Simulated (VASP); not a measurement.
# AlN: deformation potentials, by functional

AlN, F-43m (no. 216), 2 atoms in the cell.

| Functional | Valence deformation potential b (eV) | Valence deformation potential d (eV) | Optical deformation potential d0 (eV) | Time (s) |
|---|---|---|---|---|
| PBE | -1.39 | -4.76 | 13.4 | 239 |
| LDA | -1.40 | -5.14 | 13.3 | 210 |
| PBEsol | -1.39 | -5.01 | 13.3 | 193 |

## Input of the first row

INCAR.step1:
```
SYSTEM = AlN
ALGO     = Normal         ! electronic algorithm
EDIFF    = 1E-8           ! SCF threshold, eV
EDIFFG   = -0.001         ! ionic threshold
EFERMI   = MIDGAP       
ENCUT    = 520            ! plane-wave cutoff, eV
GGA      = PE             ! functional
IBRION   = 2              ! ionic algorithm
ISIF     = 3              ! what is computed and relaxed
ISMEAR   = 0              ! smearing method
LASPH    = .TRUE.         ! aspherical terms in the spheres
LCHARG   = .FALSE.        ! write CHGCAR
LREAL    = .FALSE.        ! projectors in reciprocal space
LWAVE    = .FALSE.        ! write WAVECAR
NELM     = 100            ! most SCF steps
NSW      = 60             ! ionic steps
PREC     = Accurate       ! precision mode
SIGMA    = 0.01           ! smearing width, eV
```

INCAR.step2, as INCAR.step1 but for:
```
- EDIFFG = -0.001
- IBRION = 2
- ISIF = 3
- NSW = 60
+ ISYM = 0
+ NBANDS = 12
```

INCAR.step3, as INCAR.step2 but for:
```
- ISYM = 0
+ ICORELEVEL = 1
```

INCAR.step5, as INCAR.step3 but for:
```
- ICORELEVEL = 1
- NBANDS = 12
+ EDIFFG = -0.001
+ IBRION = 2
+ ISIF = 2
+ NSW = 40
```

KPOINTS.step1:
```
k-points
0
Gamma
  12 12 12
```

KPOINTS.step2:
```
k-points
0
Gamma
  14 14 14
```

KPOINTS.step3:
```
k-points
0
Gamma
  9 9 9
```

KPOINTS_OPT:
```
Gamma, valence top, conduction bottom
5
Reciprocal
 0.0000000000  0.0000000000  0.0000000000 1
 0.0000000000  0.0000000000  0.0000000000 1
 0.5000000000  0.5000000000  0.0000000000 1
 0.0000000000  0.5000000000  0.5000000000 1
 0.5000000000  0.0000000000  0.5000000000 1
```

POSCAR.step1:
```
AlN
1.0
    0.0000000000      2.1839935596      2.1839935596
    2.1839935596      0.0000000000      2.1839935596
    2.1839935596      2.1839935596      0.0000000000
Al N
1 1
Direct
    0.0000000000      0.0000000000      0.0000000000
    0.2500000000      0.2500000000      0.2500000000
```

POSCAR.step2:
```
Al N
 1.0000000000000000
     0.0000000000000000    2.2005476914977575    2.2005476914977575
     2.2005476914977575    0.0000000000000000    2.2005476914977575
     2.2005476914977575    2.2005476914977575   -0.0000000000000000
 Al  N
   1   1
Direct
  0.0000000000000000  0.0000000000000000 -0.0000000000000000
  0.2500000000000000  0.2500000000000000  0.2500000000000000
```

POSCAR.step3:
```
Al N
 1.0000000000000000
     0.0000000000000000    2.2078828504694168    2.1858773735544390
     2.2078828504694168    0.0000000000000000    2.1858773735544390
     2.2078828504694168    2.2078828504694168    0.0000000000000000
 Al  N
   1   1
Direct
  0.0000000000000000  0.0000000000000000 -0.0000000000000000
  0.2500000000000000  0.2500000000000000  0.2500000000000000
```

POSCAR.step4:
```
Al N
 1.0000000000000000
     0.0000000000000000    2.1932125325260983    2.2152180094410756
     2.1932125325260983    0.0000000000000000    2.2152180094410756
     2.1932125325260983    2.1932125325260983    0.0000000000000000
 Al  N
   1   1
Direct
  0.0000000000000000 -0.0000000000000000  0.0000000000000000
  0.2499999999999999  0.2500000000000001  0.2500000000000000
```

POSCAR.step5:
```
Al N
 1.0000000000000000
    -0.0440109538299552    2.1785422145827797    2.1785422145827797
     2.1785422145827797   -0.0440109538299552    2.1785422145827797
     2.1785422145827797    2.1785422145827797   -0.0440109538299552
 Al  N
   1   1
Direct
  0.0000000000000000  0.0000000000000000  0.0000000000000000
  0.2499999999999999  0.2500000000000000  0.2500000000000000
```

POSCAR.step6:
```
Al N
   1.00000000000000
    -0.0440109538299552    2.1785422145827797    2.1785422145827797
     2.1785422145827797   -0.0440109538299552    2.1785422145827797
     2.1785422145827797    2.1785422145827797   -0.0440109538299552
  Al              N
     1     1
Direct
     0.9985628724133657    0.9985628724133657    0.9985628724133657
     0.2514371275866343    0.2514371275866343    0.2514371275866343
```

POSCAR.step7:
```
Al N
 1.0000000000000000
     0.0440109538299552    2.2225531684127353    2.2225531684127353
     2.2225531684127353    0.0440109538299552    2.2225531684127353
     2.2225531684127353    2.2225531684127353    0.0440109538299552
 Al  N
   1   1
Direct
  0.0000000000000000  0.0000000000000000 -0.0000000000000000
  0.2500000000000001  0.2500000000000001  0.2500000000000000
```

POSCAR.step8:
```
Al N
   1.00000000000000
     0.0440109538299552    2.2225531684127353    2.2225531684127353
     2.2225531684127353    0.0440109538299552    2.2225531684127353
     2.2225531684127353    2.2225531684127353    0.0440109538299552
  Al              N
     1     1
Direct
     0.0012333797504754    0.0012333797504754    0.0012333797504754
     0.2487666202495246    0.2487666202495246    0.2487666202495246
```

POSCAR.step9:
```
Al N
 1.0000000000000000
     0.0000000000000000    2.2005476914977575    2.2005476914977575
     2.2005476914977575    0.0000000000000000    2.2005476914977575
     2.2005476914977575    2.2005476914977575   -0.0000000000000000
 Al  N
   1   1
Direct
  0.0013118331209551  0.0013118331209551  0.0013118331209551
  0.2486881668790448  0.2486881668790448  0.2486881668790448
```

POSCAR.step10:
```
Al N
 1.0000000000000000
     0.0000000000000000    2.2005476914977575    2.2005476914977575
     2.2005476914977575    0.0000000000000000    2.2005476914977575
     2.2005476914977575    2.2005476914977575   -0.0000000000000000
 Al  N
   1   1
Direct
 -0.0013118331209551 -0.0013118331209551 -0.0013118331209551
  0.2513118331209552  0.2513118331209552  0.2513118331209552
```

Commands (each step's output is kept before the next begins):
```
cat potpaw_PBE.64/Al/POTCAR potpaw_PBE.64/N/POTCAR > POTCAR
cp INCAR.step1 INCAR
cp KPOINTS.step1 KPOINTS
cp POSCAR.step1 POSCAR
mpirun -np 2 vasp_std > vasp.out
cp CONTCAR POSCAR
cp INCAR.step2 INCAR
cp KPOINTS.step2 KPOINTS
cp POSCAR.step2 POSCAR
mpirun -np 2 vasp_std > vasp.out
cp INCAR.step3 INCAR
cp KPOINTS.step3 KPOINTS
cp POSCAR.step3 POSCAR
mpirun -np 2 vasp_std > vasp.out
cp POSCAR.step4 POSCAR
mpirun -np 2 vasp_std > vasp.out
cp INCAR.step5 INCAR
cp POSCAR.step5 POSCAR
mpirun -np 2 vasp_std > vasp.out
cp INCAR.step3 INCAR
cp POSCAR.step6 POSCAR
mpirun -np 2 vasp_std > vasp.out
cp INCAR.step5 INCAR
cp POSCAR.step7 POSCAR
mpirun -np 2 vasp_std > vasp.out
cp INCAR.step3 INCAR
cp POSCAR.step8 POSCAR
mpirun -np 2 vasp_std > vasp.out
cp POSCAR.step9 POSCAR
mpirun -np 2 vasp_std > vasp.out
cp POSCAR.step10 POSCAR
mpirun -np 2 vasp_std > vasp.out
```

Changes of the last row against the first:
```
(all steps)
- GGA = PE
+ GGA = PS
```

VASP 6.6.1 took 239 s on 2 cores (Intel Xeon 6975P-C (Granite Rapids)), a shared host.
